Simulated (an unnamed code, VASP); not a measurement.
## Cross-check of Zr13W3C16 (Zr0.811W0.189C, cubic rock salt solid solution) between VASP and the unnamed code

Aim: how closely do two programs agree when they are given the same cell, functional and k mesh? The cell is invented: As first built, before any earlier steps moved the atoms or strained the cell (in the runner's words): 1x2x2 conventional cells of the ZrC type (32 atoms: 16 C, 13 Zr, 3 W); Zr/W share their sites, one random draw; start lattice of ZrC; atoms moved at random by 0.02 A. It may not be a known or stable phase. Of the first pair: The structure shown is the start of the unnamed-code relaxation below; VASP solves that cell, so the two are compared at the walk's first step.

Method: plane waves, with VASP 6.6.1 beside it; PBE, in the unnamed code.

**1. Starting point**

The cell holds 32 atoms: 16 C, 13 Zr and 3 W. Cell: a = 4.730 Å, b = 9.460 Å, c = 9.460 Å, α = 90.0°, β = 90.0°, γ = 90.0°. It derives from ZrC (ZrC type, space group 225), repeated 1×2×2. As first built, before any earlier steps moved the atoms or strained the cell (in the runner's words): 1x2x2 conventional cells of the ZrC type (32 atoms: 16 C, 13 Zr, 3 W); Zr/W share their sites, one random draw; start lattice of ZrC; atoms moved at random by 0.02 A.

**2. The unnamed code: relaxation, PBE**

The unnamed code runs on its default PAW (the set named soft_2) files.

The two programs are compared at the cell with which this relaxation starts, whose forces are those of its first step.

input.yaml

```yaml
crystal:
  lattice:
    - [4.73, 0.0, 0.0]
    - [0.0, 9.46, 0.0]
    - [0.0, 0.0, 9.46]
  atoms:
    - { symbol: C, position: [0.00151, 0.00022, 0.99803] }
    - { symbol: C, position: [0.99988, 0.25147, 0.24716] }
    - { symbol: C, position: [0.49807, 0.99598, 0.24727] }
    - { symbol: C, position: [0.49221, 0.2495, 0.99732] }
    - { symbol: C, position: [0.00115, 0.00033, 0.4996] }
    - { symbol: C, position: [0.98936, 0.24886, 0.7499] }
    - { symbol: C, position: [0.50048, 0.99677, 0.74899] }
    - { symbol: C, position: [0.49586, 0.24829, 0.50224] }
    - { symbol: C, position: [0.99659, 0.49993, 0.00187] }
    - { symbol: C, position: [0.99753, 0.74976, 0.25023] }
    - { symbol: C, position: [0.50027, 0.49741, 0.25016] }
    - { symbol: C, position: [0.50575, 0.74673, 0.00182] }
    - { symbol: C, position: [0.0005, 0.49864, 0.50423] }
    - { symbol: C, position: [0.00322, 0.74746, 0.75016] }
    - { symbol: C, position: [0.50244, 0.4996, 0.75144] }
    - { symbol: C, position: [0.49972, 0.75141, 0.50304] }
    - { symbol: Zr, position: [0.49714, 0.00043, 0.99902] }
    - { symbol: Zr, position: [0.50054, 0.24749, 0.24878] }
    - { symbol: Zr, position: [0.99917, 0.0019, 0.25242] }
    - { symbol: Zr, position: [0.9944, 0.24832, 0.00137] }
    - { symbol: Zr, position: [0.49158, 0.99902, 0.49979] }
    - { symbol: Zr, position: [0.00532, 0.00146, 0.74931] }
    - { symbol: Zr, position: [0.99844, 0.24947, 0.50322] }
    - { symbol: Zr, position: [0.49819, 0.49936, 0.00075] }
    - { symbol: Zr, position: [0.99949, 0.74958, 0.99764] }
    - { symbol: Zr, position: [0.49995, 0.49906, 0.50247] }
    - { symbol: Zr, position: [0.50276, 0.74995, 0.75141] }
    - { symbol: Zr, position: [0.99856, 0.50222, 0.74999] }
    - { symbol: Zr, position: [0.00247, 0.74727, 0.50073] }
    - { symbol: W, position: [0.49286, 0.2457, 0.74936] }
    - { symbol: W, position: [0.49619, 0.75035, 0.25475] }
    - { symbol: W, position: [0.99648, 0.49868, 0.25043] }
kpoints:
  mp_grid: { grid: [5, 3, 3] }
hamiltonian:
  xc: pbe
scf:
  occupations: { method: methfessel_paxton, width: 0.15 }
output:
  forces: true
  stress: true
relax:
  f_tol: 0.02
  max_steps: 45
  cell: { stress_tol: 0.1 }
```

On the command line:

```bash
dft run input.yaml --threads 8 --pin off --max-ram 15360MiB --backend cpu --events-out ev --progress --plain --runs-dir out
```

Numbers of over 12 decimals in the logs are rounded to 6 here.

The program printed:

```text
The last accepted step is kept in <dir> (removed where the run ends without a failure and the disk answers)
Engine: dft, aarch64-unknown-linux-gnu
Pseudopotentials: kind: paw
Pseudopotential: C, paw, valence charge 4, recommended cutoff 420 eV (normal), C.paw
Pseudopotential: Zr, paw, valence charge 12, recommended cutoff 420 eV (normal), Zr.paw
Pseudopotential: W, paw, valence charge 14, recommended cutoff 420 eV (normal), W.paw
Functional definition: PBE
  parameter kappa = 0.804
  parameter beta = 0.066725
  exchange = pbe_x(kappa = kappa, mu = beta*pi^2/3)
  correlation = pbe_c(beta = beta)
Crystal: 32 atoms, lattice volume = 423.295 Å³
Basis set: ecut = 420 eV, 8327 PW (Γ), exchange–correlation on 64×128×128 points (8 copies of the dense FFT grid, shifted against one another)
Bands: 163, of which v1, the nominal top of the filled ones, is band 131 counted from 1 (130 counted from 0)
Symmetry: 1 space group operations
Space group: P1 (ITA 1), of the structure as read, at distance tolerance 7.5e-5 Å
k-points: 23 of 45 (time reversal used)
Non-local potential: C, projectors of the file, l = 0: 2, l = 1: 2, l = 2: 1
Non-local potential: Zr, projectors of the file, l = 0: 3, l = 1: 2, l = 2: 2, l = 3: 2
Non-local potential: W, projectors of the file, l = 0: 3, l = 1: 2, l = 2: 2, l = 3: 1
PAW form: soft (Blöchl's): semilocal exchange-correlation on the pseudo side does not see the compensation charge
PAW one-centre angular grid: C, 110 points (default); XC on 64 Gauss nodes
PAW one-centre angular grid: Zr, 590 points (default); XC on 64 Gauss nodes
PAW one-centre angular grid: W, 590 points (default); XC on 64 Gauss nodes
Initial density: superposition of atomic densities (neutral atoms: chi_scale 0, normalization atom), corrected by the library's trained network
Initial wavefunctions: pseudopotential atomic-orbital guess
Functional: x = pbe(κ = 0.804, μ = 0.219515), c = pbe(β = 0.066725)
SCF iter   1: F=—  HF=-89579.080670 eV  |F-HF|=—  |Δ(HF+E_count)|=         —  Δρ=5.45e-3  dr2=6.07e-1  ethr=1.77e-3  ⟨swp⟩=4.0  Hψ=13907  notcnv=0
preconditioner: auto → Kerker (q_TF=auto, 2.519 Å⁻¹)  [metal: Δε(μ)=0.049 eV  Ē_g=6.945 eV  σ=0.150 eV  W_gap=0.27  n_scr=118 (ndim 8)  ℏωp=20.9 eV  f_vac=0.000  D(μ)=12.77/eV (n_scr^D=86)]
SCF iter   2: F=—  HF=-89579.040986 eV  |F-HF|=—  |Δ(HF+E_count)|=   3.97e-2  S|Δr|=    0.00e0  Δρ=2.76e-3  dr2=2.26e-1  ethr=2.32e-4  ⟨swp⟩=1.0  Hψ=4324  notcnv=0
SCF iter   3: F=—  HF=-89579.022283 eV  |F-HF|=—  |Δ(HF+E_count)|=   1.87e-2  S|Δr|=    0.00e0  Δρ=6.19e-4  dr2=8.38e-3  ethr=8.62e-5  ⟨swp⟩=2.0  Hψ=3342  notcnv=0
SCF iter   4: F=—  HF=-89579.021259 eV  |F-HF|=—  |Δ(HF+E_count)|=   1.02e-3  S|Δr|=    0.00e0  Δρ=1.62e-4  dr2=6.46e-4  ethr=3.20e-6  ⟨swp⟩=2.2  Hψ=4238  notcnv=0
SCF iter   5: F=—  HF=-89579.021196 eV  |F-HF|=—  |Δ(HF+E_count)|=   6.30e-5  S|Δr|=    0.00e0  Δρ=5.44e-5  dr2=3.13e-5  ethr=2.47e-7  ⟨swp⟩=2.2  Hψ=4584  notcnv=0
SCF iter   6: F=—  HF=-89579.022442 eV  |F-HF|=—  |Δ(HF+E_count)|=   1.25e-3  S|Δr|=    0.00e0  Δρ=1.38e-5  dr2=1.45e-6  ethr=1.19e-8  ⟨swp⟩=2.0  Hψ=5247  notcnv=0
SCF iter   7: F=-89579.022442 eV  HF=-89579.022442 eV  |F-HF|=2.76e-8  |Δ(HF+E_count)|=   5.16e-8  S|Δr|=    0.00e0  Δρ=2.88e-6  dr2=5.46e-8  ethr=3.82e-11  ⟨swp⟩=3.0  Hψ=14363  notcnv=0
SCF 1 converged in 7 iterations: F = -89579.022442 eV  dr2 = 5.46e-8
  greatest PAW one-centre occupation: 1.000 electrons in one spin orbital (limit 2), on the W atom at site 29 (counted from 0), in its partial waves of l = 0
relax step   1: F+E_penalty+E_count = -89579.02244182 eV  Δ(F+E_penalty+E_count) = +0.000e0 eV  max|allowed force component| = 1.277e0 eV/Å  Δτ_max = 0.0000 Å  P = -13.324 GPa  Ω = 423.295 Å³  (7 SCF iters, dr2 threshold 1.00e-7 eV, accepted)
[...]
relax step   8: F+E_penalty+E_count = -89580.89751524 eV  Δ(F+E_penalty+E_count) = -1.857e-4 eV  max|allowed force component| = 2.476e-2 eV/Å  Δτ_max = 0.0166 Å  P = +0.009 GPa  Ω = 398.222 Å³  energy of the carried Pulay correction = +3.221e-2 eV  (6 SCF iters, dr2 threshold 6.59e-8 eV, accepted)
[...]
relax step   9: F+E_penalty+E_count = -89580.89769404 eV  Δ(F+E_penalty+E_count) = -1.788e-4 eV  max|allowed force component| = 6.771e-3 eV/Å  Δτ_max = 0.0042 Å  P = -0.001 GPa  Ω = 398.236 Å³  energy of the carried Pulay correction = +3.219e-2 eV  (5 SCF iters, dr2 threshold 3.83e-8 eV, accepted)
[...]
relax step  10: F+E_penalty+E_count = -89580.87224865 eV  Δ(F+E_penalty+E_count) = +2.545e-2 eV  max|allowed force component| = 6.617e-3 eV/Å  Δτ_max = 0.0000 Å  P = -0.090 GPa  Ω = 398.236 Å³  stress off target by 9.71e-2 GPa  SCF on the basis re-selected at this cell (its energy is not comparable with the rows above)  (5 SCF iters)
basis re-selected at this cell: Δ(F+E_penalty+E_count) = +2.545e-2 eV, ΔP = -0.089 GPa vs the last step (what re-selecting the basis moved, of the pressure what is left beyond the Pulay correction that the steps carried, after the strain that the cell walked since its last selection, with what the two solves' SCF thresholds leave and, on support functions, any second-order correction that the steps lacked; it is no m [...]
SCF converged after 5 iterations
Stability not checked: this state was not tested for a lower state beside it, because cold or Methfessel-Paxton smearing, or corrected tetrahedra, fill the levels in a way that the test cannot read (fill_not_monotonic; see scf.lower_state_search)
Free energy (F): -89580.872249 eV
Harris-Foulkes:  -89580.872249 eV  (|F-HF|=1.75e-10)
Internal energy: -89580.858792 eV  (E = F + TS)
E sigma→0 (E₀):  -89580.868885 eV
Entropy (-TS):   -0.013457 eV (-0.421 meV/atom)
Fermi energy:    16.337839 eV
--- Per-component energies (eV) ---
  E_band       = -863.495769
  E_kinetic    = 7115.517374
  E_local      = -9944.690278  (includes V_loc(G=0)·N_el)
  E_nonlocal   = 1432.809442
  E_hartree    = 3110.297721
  E_xc         = -3696.450426
  E_vxc        = -4185.214646  (∫ρ·V_xc dr)
  E_paw        = -65658.608967  (= ΣΔE_a)
  E_vpaw       = -1502.512840  (= ΣTr[D̂ρ^β])
  E_aug_tail   = 0.000278  (compensation charges beyond the density's cutoff)
  E_ewald      = -21939.733937
  E_smearing   = -0.013457  (= −TS)
  E_closure    = -0.000000  (closes the sum)
  Σ components = -89580.872249   (vs F -89580.872249, Δ=0.00e0)
--- Forces (eV/Å), atoms counted from 1 ---
  atom   1  C     -0.00014059     0.00032904     0.00230743
  atom   2  C     -0.00131501    -0.00122110     0.00059571
  atom   3  C      0.00000177     0.00067407     0.00000203
  atom   4  C      0.00045701     0.00069685     0.00147641
  atom   5  C     -0.00036916    -0.00084725    -0.00187949
  atom   6  C      0.00033024     0.00133602     0.00025030
  atom   7  C      0.00126068    -0.00086962     0.00014275
  atom   8  C      0.00070476     0.00174712    -0.00078904
  atom   9  C     -0.00106948    -0.00040951    -0.00009512
  atom  10  C      0.00661669     0.00015466     0.00004633
  atom  11  C      0.00221659    -0.00090266     0.00094465
  atom  12  C     -0.00143630     0.00151913    -0.00075934
  atom  13  C     -0.00156775    -0.00012424     0.00070605
  atom  14  C      0.00361853    -0.00031568     0.00060938
  atom  15  C     -0.00190700     0.00072089     0.00089982
  atom  16  C     -0.00168746    -0.00006391     0.00151348
  atom  17  Zr     0.00393819    -0.00054017    -0.00118168
  atom  18  Zr     0.00292193     0.00109207    -0.00013382
  atom  19  Zr     0.00152321     0.00027314    -0.00044417
  atom  20  Zr    -0.00189564     0.00084370    -0.00138356
  atom  21  Zr     0.00403008     0.00066325     0.00021953
  atom  22  Zr    -0.00186501    -0.00200148    -0.00030169
  atom  23  Zr    -0.00204769     0.00043862     0.00031715
  atom  24  Zr     0.00175514    -0.00103375     0.00040670
  atom  25  Zr     0.00044283     0.00006715    -0.00026121
  atom  26  Zr     0.00203354    -0.00191726    -0.00141069
  atom  27  Zr    -0.00411120     0.00096444    -0.00060075
  atom  28  Zr     0.00157359     0.00036101    -0.00192414
  atom  29  Zr     0.00055422     0.00146226     0.00002441
  atom  30  W     -0.00236598    -0.00161746     0.00053901
  atom  31  W     -0.00612429    -0.00074080     0.00026703
  atom  32  W     -0.00607412    -0.00073702    -0.00010042
  max |Σ_I F_I| component: 3.06e-6 eV/Å
--- Stress (GPa, compression-positive) ---
       -0.096068       0.002360      -0.000965
        0.002360      -0.091618      -0.000567
       -0.000965      -0.000567      -0.081042
  P = ⅓ Tr σ = -0.0896 GPa (-0.896 kbar)
--- Relaxed structure (9 steps of the walk, 8 accepted, 1 SCFs on fresh bases) ---
  F+E_penalty+E_count = -89580.87224865 eV   max|allowed force component| = 6.617e-3 eV/Å   (the final SCF, on the basis selected at the relaxed cell)
  cell:  # Å, volume = 398.2362 Å³
    - [4.631769, -0.0013876, 1.3592894565672363e-5]
    - [-0.0027752, 9.278760, 1.3634920069414786e-5]
    - [2.7185789131344727e-5, 1.3634920069414786e-5, 9.266249]
  atoms:
    - { symbol: C, position: [-0.00160421, -0.000876156, 1.000486] }
    - { symbol: C, position: [0.999038, 0.260276, 0.250462] }
    - { symbol: C, position: [0.498295, 0.990234, 0.250467] }
    - { symbol: C, position: [0.499022, 0.251373, 0.994317] }
    - { symbol: C, position: [-0.0015991, -0.000869653, 0.500446] }
    - { symbol: C, position: [0.997415, 0.250664, 0.750464] }
    - { symbol: C, position: [0.498604, 1.007093, 0.750466] }
    - { symbol: C, position: [0.499019, 0.251368, 0.506613] }
    - { symbol: C, position: [0.999341, 0.498372, 0.0097968] }
    - { symbol: C, position: [1.002488, 0.742176, 0.250464] }
    - { symbol: C, position: [0.494909, 0.504384, 0.250459] }
    - { symbol: C, position: [0.498215, 0.748188, 0.011439] }
    - { symbol: C, position: [-0.000650663, 0.498373, 0.491131] }
    - { symbol: C, position: [-0.00126512, 0.747616, 0.750462] }
    - { symbol: C, position: [0.498674, 0.489787, 0.750458] }
    - { symbol: C, position: [0.498221, 0.748196, 0.489487] }
    - { symbol: Zr, position: [0.498422, 6.870170110571967e-5, 0.999506] }
    - { symbol: Zr, position: [0.498897, 0.249260, 0.250469] }
    - { symbol: Zr, position: [0.998393, -0.00150749, 0.250471] }
    - { symbol: Zr, position: [0.998845, 0.249728, -0.00135989] }
    - { symbol: Zr, position: [0.498422, 1.000059, 0.501432] }
    - { symbol: Zr, position: [-0.00137477, 1.1221441342631147e-5, 0.750468] }
    - { symbol: Zr, position: [0.998846, 0.249734, 0.502298] }
    - { symbol: Zr, position: [0.498927, 0.498771, 0.0044642] }
    - { symbol: Zr, position: [0.998285, 0.747855, 1.004838] }
    - { symbol: Zr, position: [0.498927, 0.498779, 0.496470] }
    - { symbol: Zr, position: [0.498476, 0.748380, 0.750472] }
    - { symbol: Zr, position: [0.998950, 0.498060, 0.750482] }
    - { symbol: Zr, position: [-0.00171406, 0.747844, 0.496095] }
    - { symbol: W, position: [0.500135, 0.250568, 0.750456] }
    - { symbol: W, position: [0.493567, 0.758038, 0.250460] }
    - { symbol: W, position: [1.003954, 0.490617, 0.250461] }
```

Run time: 4.7 min. Hardware: 8 threads of Arm Neoverse V1, shared host; peak memory 3.4 GiB.

**3. VASP: single point, PBE, start cell, pair 1**

The same cell, functional, mesh and smearing now go to VASP, with its own data sets.

Lines of VASP's logs that name or quote its potential files are left out.

INCAR

```
SYSTEM = Zr13W3C16
PREC = Accurate
ENCUT = 520
EDIFF = 1E-06
NELM = 120
ISMEAR = 1
SIGMA = 0.15
LREAL = Auto
ALGO = Normal
GGA = PE
NBANDS = 144
LASPH = .TRUE.
LORBIT = 11
LWAVE = .FALSE.
LCHARG = .FALSE.
ISIF = 2
GGA_COMPAT = .FALSE.
KPAR = 4
```

POSCAR

```
Zr13W3C16
1.0
    4.7300000000      0.0000000000      0.0000000000
    0.0000000000      9.4600000000      0.0000000000
    0.0000000000      0.0000000000      9.4600000000
C Zr W
16 13 3
Direct
    0.0015010571      0.0002219873      0.9980338266
    0.9998731501      0.2514693446      0.2471564482
    0.4980761099      0.9959830867      0.2472727273
    0.4922198732      0.2495031712      0.9973150106
    0.0011416490      0.0003276956      0.4995983087
    0.9893657505      0.2488583510      0.7499048626
    0.5004862579      0.9967653277      0.7489852008
    0.4958562368      0.2482875264      0.5022410148
    0.9965961945      0.4999260042      0.0018710359
    0.9975264271      0.7497568710      0.2502325581
    0.5002748414      0.4974101480      0.2501585624
    0.5057505285      0.7467336152      0.0018181818
    0.0005073996      0.4986363636      0.5042283298
    0.0032135307      0.7474630021      0.7501585624
    0.5024312896      0.4995983087      0.7514376321
    0.4997251586      0.7514059197      0.5030443975
    0.4971458774      0.0004334038      0.9990169133
    0.5005496829      0.2474947146      0.2487843552
    0.9991754757      0.0019027484      0.2524207188
    0.9943974630      0.2483192389      0.0013742072
    0.4915856237      0.9990169133      0.4997885835
    0.0053276956      0.0014587738      0.7493128964
    0.9984355180      0.2494714588      0.5032241015
    0.4981818182      0.4993551797      0.0007505285
    0.9994926004      0.7495771670      0.9976427061
    0.4999577167      0.4990591966      0.5024735729
    0.5027695560      0.7499471459      0.7514059197
    0.9985623679      0.5022198732      0.7499894292
    0.0024735729      0.7472727273      0.5007293869
    0.4928541226      0.2456976744      0.7493551797
    0.4961945032      0.7503488372      0.2547463002
    0.9964904863      0.4986786469      0.2504334038
```

KPOINTS

```
Automatic mesh
0
Gamma
5 3 3
0 0 0
```

PAW data sets: C, Zr_sv and W (PBE family, release 64).

On the command line:

```bash
mpirun -np 4 vasp_std
```

The program printed:

```text
[banner, memory and clock lines left out]
running    4 mpi-ranks, on    1 nodes
[...]
LDA part: xc-table for (Slater+PW92), standard interpolation
 POSCAR, INCAR and KPOINTS ok, starting setup
[...]
entering main loop
       N       E                     dE             d eps       ncg     rms          rms(c)
DAV:   1     0.222730792460E+04    0.22273E+04   -0.12287E+05  6624   0.165E+03
DAV:   2    -0.101153088074E+03   -0.23285E+04   -0.22402E+04  7424   0.476E+02
DAV:   3    -0.358033669452E+03   -0.25688E+03   -0.25086E+03  9864   0.129E+02
DAV:   4    -0.377810340771E+03   -0.19777E+02   -0.19710E+02  9736   0.310E+01
[...]
DAV:  16    -0.316808294746E+03    0.38995E-04   -0.16598E-04  8352   0.376E-02    0.365E-02
DAV:  17    -0.316808284830E+03    0.99163E-05   -0.51371E-05  9288   0.191E-02    0.126E-02
DAV:  18    -0.316808285605E+03   -0.77494E-06   -0.61426E-06  7176   0.824E-03
   1 F= -.31680829E+03 E0= -.31680277E+03  d E =-.165617E-01
```

Parts of OUTCAR (step 3):

```text
  Total      -35.9910349    -34.4954342    -35.6588221     -0.0869269     -0.1729810      0.0391291
  in kB     -136.2264701   -130.5656049   -134.9690408     -0.3290194     -0.6547350      0.1481040
  external PRESSURE =    -133.9203720 kB  Pullay stress =       0.0000000 kB

 POSITION                                       TOTAL-FORCE (eV/Angst)
 -----------------------------------------------------------------------------------
      0.00710      0.00210      9.44140        -0.117658     -0.052387      0.141872
      4.72940      2.37890      2.33810        -0.103023      0.800450      0.383426
      2.35590      9.42200      2.33920        -0.017554     -0.688194      0.366896
      2.32820      2.36030      9.43460         0.196733      0.083682     -0.537563
      0.00540      0.00310      4.72620        -0.112017     -0.065744      0.085702
      4.67970      2.35420      7.09410         0.214224      0.048629      0.050879
      2.36730      9.42940      7.08540        -0.073178      1.267514      0.057497
      2.34540      2.34880      4.75120         0.051653      0.337544      0.684428
      4.71390      4.72930      0.01770         0.063231     -0.045021      0.805898
      4.71830      7.09270      2.36720         0.087806     -0.976121      0.119958
      2.36630      4.70550      2.36650         0.026983      0.954706      0.160156
      2.39220      7.06410      0.01720        -0.316632      0.122887      0.848748
      0.00240      4.71710      4.77000        -0.059599      0.051899     -1.025851
      0.01520      7.07100      7.09650        -0.078512      0.186152      0.056166
[...]
-----------------------------------------------------------------------------------
    total drift:                                0.000339     -0.001143      0.018240

  FREE ENERGIE OF THE ION-ELECTRON SYSTEM (eV)
  ---------------------------------------------------
  free  energy   TOTEN  =      -316.8082856047 eV

  energy  without entropy=     -316.7917238814  energy(sigma->0) =     -316.80276503

[... 3 further parts left out ...]
[key lines of the parts left out:]
E-fermi :   9.1605
```

The data set W keeps the semicore shell frozen, which is cheaper and a little less accurate.

**4. Side by side**

Known differences besides the potentials themselves: the data sets hold 262 valence electrons in the unnamed code (on its default PAW (the set named soft_2) files) and 238 in VASP; the cutoff is 420 eV in the unnamed code and 520 eV in VASP (PREC = Accurate, projectors in real space). Total energies have different zeros and are not compared.

Forces on 9 of the 32 atoms, those with the largest forces and the largest differences (eV/Å; atoms numbered as in POSCAR):

```csv
atom,"unnamed code x, y, z","VASP x, y, z"
C7,"-0.076, 1.277, 0.056","-0.073, 1.268, 0.057"
C10,"0.091, -0.968, 0.123","0.088, -0.976, 0.120"
C11,"0.026, 0.945, 0.163","0.027, 0.955, 0.160"
C13,"-0.060, 0.051, -1.039","-0.060, 0.052, -1.026"
C15,"-0.216, -0.931, -0.059","-0.210, -0.928, -0.063"
C16,"-0.009, -0.462, -1.269","-0.008, -0.464, -1.263"
Zr22,"-0.464, -0.103, 0.093","-0.462, -0.071, 0.093"
Zr25,"0.097, -0.076, 0.923","0.098, -0.089, 0.961"
Zr29,"-0.201, 0.161, -0.520","-0.200, 0.145, -0.563"
```

The forces differ by 11 meV/Å r.m.s., which is 2.7 % of the r.m.s. force of 0.405 eV/Å (both taken over all components).

(Continued in part 2 of 2.)

[Lines on the potential files, build, host, timing and source positions are cut from VASP's logs without a mark.]

[Logs are printed without paths, hosts, clocks, repeated set-up lines and the standing remarks that a program may print on its own settings, such as how far it seeks lower states.]

[Hosts, paths, dates, database ids (printed as entryN), source tags and the programs' standing remarks are cut or masked in the printed files.]

[VASP runs that did not converge can be left out without a line of their own.]
